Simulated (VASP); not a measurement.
# SiTe2 (P-3m1) in VASP: further runs, part 2 of 2

VASP 6.6.1. The steps go on from the part before.

## 4. Single point, PBEsol

File INCAR:

```
PREC = Accurate
ENCUT = 500
EDIFF = 1E-6
ISMEAR = 0
SIGMA = 0.05
LREAL = F
LASPH = T
NELM = 120
ALGO = Normal
ISIF = 2
LWAVE = F
LCHARG = T
GGA = PS
LELF = T
LVHAR = T
NBANDS = 15
GGA_COMPAT = F
```

File KPOINTS:

```
regular mesh
0
Gamma
  6 6 3
```

File POSCAR:

```
SiTe2
1.0
    3.8004700000      0.0000000000      0.0000000000
   -1.9002350000      3.2913040000      0.0000000000
    0.0000000000      0.0000000000      7.0790860000
Si Te
1 2
Direct
    0.0000000000      0.0000000000      0.0000000000
    0.3333333333      0.6666666667      0.7734080000
    0.6666666667      0.3333333333      0.2265920000
```

Potentials or basis: VASP PAW PBE potentials, release 64 (Si, Te).

Started as:

```console
> cat potpaw_PBE.64/Si/POTCAR potpaw_PBE.64/Te/POTCAR > POTCAR
> mpirun -np 1 vasp_std > vasp.out
```

OUTCAR:

```text
PREC = Accurate
   ENCUT = 500
   EDIFF = 1E-6
   ISMEAR = 0
   LREAL = F
   LASPH = T
   NELM = 120
   ISIF = 2
   GGA = PS

 ion  position               nearest neighbor table
   1  0.000  0.000  0.000-   2 2.72   3 2.72   3 2.72   2 2.72   3 2.72   2 2.72
   2  0.333  0.667  0.773-   1 2.72   1 2.72   1 2.72
   3  0.667  0.333  0.227-   1 2.72   1 2.72   1 2.72

  LATTYP: Found a hexagonal cell.
 ALAT       =     3.8004700000
 C/A-ratio  =     1.8626869835

  Lattice vectors:

 A1 = (   3.8004700000,   0.0000000000,   0.0000000000)
 A2 = (  -1.9002350000,   3.2913040000,   0.0000000000)
 A3 = (   0.0000000000,   0.0000000000,   7.0790860000)

Analysis of symmetry for initial positions (statically):
=====================================================================
 Subroutine PRICEL returns:
 Original cell was already a primitive cell.

 Routine SETGRP: Setting up the symmetry group for a
 hexagonal supercell.

 Subroutine GETGRP returns: Found 12 space group operations
 (whereof 12 operations were pure point group operations)
 out of a pool of 24 trial point group operations.

The static configuration has the point symmetry D_3d.

Analysis of symmetry for dynamics (positions and initial velocities):
=====================================================================
 Subroutine PRICEL returns:
 Original cell was already a primitive cell.

 Routine SETGRP: Setting up the symmetry group for a
 hexagonal supercell.

 Subroutine GETGRP returns: Found 12 space group operations
 (whereof 12 operations were pure point group operations)
 out of a pool of 24 trial point group operations.

The dynamic configuration has the point symmetry D_3d.

 Subroutine INISYM returns: Found 12 space group operations
 (whereof 12 operations are pure point group operations),
 and found     1 'primitive' translations

----------------------------------------------------------------------------------------

                                     Primitive cell

  volume of cell :      88.5488

  direct lattice vectors                    reciprocal lattice vectors
     3.800470000  0.000000000  0.000000000     0.263125350  0.151915472  0.000000000
    -1.900235000  3.291304000  0.000000000     0.000000000  0.303830944  0.000000000
     0.000000000  0.000000000  7.079086000     0.000000000  0.000000000  0.141261174

  length of vectors
     3.800470000  3.800470376  7.079086000     0.303830974  0.303830944  0.141261174

  position of ions in fractional coordinates (direct lattice)
     0.000000000  0.000000000  0.000000000
     0.333333333  0.666666667  0.773408000
     0.666666667  0.333333333  0.226592000

  ion indices of the primitive-cell ions
   primitive index   ion index
                 1           1
                 2           2
                 3           3

----------------------------------------------------------------------------------------

 KPOINTS: regular mesh

Automatic generation of k-mesh.
[... 27 lines left out ...]
  0.166667  0.166667  0.000000      6.000000
  0.333333  0.166667  0.000000     12.000000
[... 9 lines left out ...]
 -0.166667  0.500000  0.333333     12.000000
  0.333333  0.333333  0.333333      4.000000
   k-points           NKPTS =     17   k-points in BZ     NKDIM =     17   number of bands    NBANDS=     15
   number of dos      NEDOS =    301   number of ions     NIONS =      3
   total plane-waves  NPLWV =  42336
   dimension x,y,z NGX =    28 NGY =   28 NGZ =   54
   dimension x,y,z NGXF=    56 NGYF=   56 NGZF=  108
   ions per type =               1   2
   NGX,Y,Z   is equivalent  to a cutoff of  12.25, 12.25, 12.68 a.u.
   NGXF,Y,Z  is equivalent  to a cutoff of  24.50, 24.50, 25.36 a.u.
 SYSTEM =  unknown system
   PREC   = accura    normal or accurate (medium, high low for compatibility)
   ISTART =      0    job   : 0-new  1-cont  2-samecut
   ICHARG =      2    charge: 1-file 2-atom 10-const
   ISPIN  =      1    spin polarized calculation?
   LNONCOLLINEAR =      F non collinear calculations
   LSORBIT =      F    spin-orbit coupling
   LASPH  =      T    aspherical Exc in radial PAW
   ENCUT  =  500.0 eV  36.75 Ry    6.06 a.u.   6.93  6.93 12.91*2*pi/ulx,y,z
   NELM   =    120;   NELMIN=  2; NELMDL= -5     # of ELM steps
   EDIFF  = 0.1E-05   stopping-criterion for ELM
   LREAL  =      F    real-space projection
   EDIFFG = 0.1E-04   stopping-criterion for IOM
   NSW    =      0    number of steps for IOM
   IBRION =     -1    ionic relax: 0-MD 1-quasi-New 2-CG
   NFREE  =      0    steps in history (QN), initial steepest desc. (CG)
   ISIF   =      2    stress and relaxation
   ISYM   =      2    0-nonsym 1-usesym 2-fastsym
   POTIM  = 0.5000    time-step for ionic-motion
   TEBEG  =    0.0;   TEEND  =   0.0 temperature during run
   PSTRESS=    0.0 pullay stress
   NELECT =      16.0000    total number of electrons
   NUPDOWN=      -1.0000    fix difference up-down
   EMIN   =  10.00;   EMAX   =-10.00  energy-range for DOS
   EFERMI =   0.00;   METHOD = LEGACY
   ISMEAR =     0;   SIGMA  =   0.05  broadening in eV -4-tet -1-fermi 0-gaus
   EFERMI_NEDOS =   21; number of points for ismear=-14 and -15
   IALGO  =     38    algorithm
   IMIX   =      4    mixing-type and parameters
     AMIX     =   0.40;   BMIX     =  1.00
     AMIX_MAG =   1.60;   BMIX_MAG =  1.00
  volume/ion in A,a.u.               =      29.52       199.19
  Fermi-wavevector in a.u.,A,eV,Ry     =   0.925523  1.748985 11.654659  0.856593
  Thomas-Fermi vector in A             =   2.051387
   LORBIT       =      0    0 simple, 1 ext, 2 COOP (PROOUT), +10 PAW based schemes
   GGA     = PS    functional components
   LHFCALC =     F    Hartree Fock is set to
   AEXX    =    0.0000 exact exchange contribution
   IVDW    =     0    specifies the selected vdW correction
   LEPSILON=     F    determine dielectric tensor
   LRPA    =     F    only Hartree local field effects (RPA)
 non-spin polarized calculation
 Gauss-broadening in eV      SIGMA  =   0.05
  energy-cutoff  :      500.00
  volume of cell :       88.55
 maximum number of plane-waves:      2265
   NGX = 13   NGY = 13   NGZ = 25

 number of electron      16.0000001 magnetization

 Free energy of the ion-electron system (eV)
  ---------------------------------------------------
  ext. energy  EPLUGINS =         0.00000000
  ---------------------------------------------------
  free energy    TOTEN  =       -12.72059414 eV

  energy without entropy =      -12.71853905  energy(sigma->0) =      -12.71956659

 E-fermi :   5.4959     XC(G=0):  -9.1527

 val. band max:        5.3585957919   @ k =   0.0000   0.0000   0.3333
 cond. band min:       5.5010270829   @ k =   0.1667  -0.0000   0.3333
 fundamental gap:      0.1424312911
 Fermi energy:         5.4958749430

 k-point     1 :       0.0000    0.0000    0.0000
  band No.  band energies     occupation
      1      -8.0331      2.00000
      2      -6.0700      2.00000
      3      -0.9607      2.00000
      4       4.4586      2.00000
      5       4.7759      2.00000
      6       4.7759      2.00000
      7       5.3200      2.00000
      8       5.3200      2.00000
      9       6.3128      0.00000
     10       8.4557      0.00000
     11       8.7121      0.00000
     12       8.7121      0.00000
     13      10.2330      0.00000
     14      12.0278      0.00000
[... 275 lines left out ...]
      2      -5.2114      2.00000
      3      -2.7316      2.00000
      4       0.8442      2.00000
      5       0.8442      2.00000
      6       1.0739      2.00000
      7       4.1856      2.00000
      8       4.1856      2.00000
      9       6.2341      0.00000
     10       9.1636      0.00000
     11       9.1636      0.00000
     12       9.7094      0.00000
     13      12.4603      0.00000
     14      12.4603      0.00000
     15      12.8580      0.00000

------------------------ aborting loop because EDIFF is reached ----------------------------------------

  FORCE on cell =-STRESS in cart. coord.  units (eV):
  Direction    XX          YY          ZZ          XY          YZ          ZX
  --------------------------------------------------------------------------------------
  -------------------------------------------------------------------------------------
  Total       -1.0758117     -1.0758120     -0.2211898      0.0000000      0.0000000      0.0000000
  in kB      -19.4654457    -19.4654509     -4.0021479      0.0000000      0.0000000      0.0000000
  external PRESSURE =     -14.3110148 kB  Pullay stress =       0.0000000 kB

 VOLUME and BASIS-vectors are now :
 -----------------------------------------------------------------------------
  energy-cutoff  :      500.00
  volume of cell :       88.55
      direct lattice vectors                 reciprocal lattice vectors
     3.800470000  0.000000000  0.000000000     0.263125350  0.151915472  0.000000000
    -1.900235000  3.291304000  0.000000000     0.000000000  0.303830944  0.000000000
     0.000000000  0.000000000  7.079086000     0.000000000  0.000000000  0.141261174

 POSITION                                       TOTAL-FORCE (eV/Angst)
 -----------------------------------------------------------------------------------
      0.00000      0.00000      0.00000         0.000000     -0.000000      0.000000
     -0.00000      2.19420      5.47502        -0.000000      0.000000     -0.086257
      1.90024      1.09710      1.60406         0.000000      0.000000      0.086257
 -----------------------------------------------------------------------------------
    total drift:                                0.000000     -0.000000      0.000000

  FREE ENERGIE OF THE ION-ELECTRON SYSTEM (eV)
  ---------------------------------------------------
  free  energy   TOTEN  =       -12.7205941372 eV

  energy  without entropy=      -12.7185390490  energy(sigma->0) =      -12.71956659
```

It took 22 s on 1 thread of Intel Xeon Platinum 8375C at 2.90GHz (Ice Lake), shared host; peak memory 0.2 GiB.

Results:

```yaml
Free_energy: -12.7206 eV
Pressure: -1.4 GPa
Largest_force: 0.086 eV/Å
Band_gap_on_the_k_mesh: zero (bands 8 and 9 overlap by 0.76 eV)
```

Forces in eV/Å, atoms in the order of the input:
```
Si   0.000  0.000  0.000
Te   0.000  0.000 -0.086
Te   0.000  0.000  0.086
```

Levels at points of the mesh, in eV from the Fermi level:
```csv
k point,band 6,band 7,band 8,band 9,band 10,band 11
"(0.00, 0.00, 0.00)",-0.72,-0.18,-0.18,0.82,2.96,3.22
"(0.50, 0.00, 0.00)",-2.93,-1.83,-0.55,-0.28,2.74,3.82
```

Caveat: the PAW data sets were made with another functional, which shifts forces and pressure a little; spin-orbit coupling is left out, which moves the levels of the heavy elements; this functional lacks dispersion, which binds the layers, so the pressure and a relaxed spacing across them are unreliable.

## 5. The runs side by side

```csv
cell,gap on the mesh (eV),pressure (GPa),largest force (eV/Å)
"a = 3.610, b = 3.610, c = 7.844 Å, angles 90.0, 90.0, 120.0°, 3 atoms",none,-0.4,0.65
"a = 3.705, b = 3.705, c = 7.447 Å, angles 90.0, 90.0, 120.0°, 3 atoms",none,-1.0,0.30
"a = 3.800, b = 3.800, c = 7.079 Å, angles 90.0, 90.0, 120.0°, 3 atoms",none,-1.4,0.09
```

Alike in all rows: task single point; level PBEsol; potentials or basis VASP PAW PBE potentials, release 64 (Si, Te); no spin polarisation; k mesh 6 × 6 × 3; cutoff (eV) 500; smearing gaussian 0.05 eV.

Caveats: the PAW data sets were made with another functional, which shifts forces and pressure a little; spin-orbit coupling is left out, which moves the levels of the heavy elements; this functional lacks dispersion, which binds the layers, so the pressure and a relaxed spacing across them are unreliable.

Absolute energies hang on the potentials; compare differences alone.
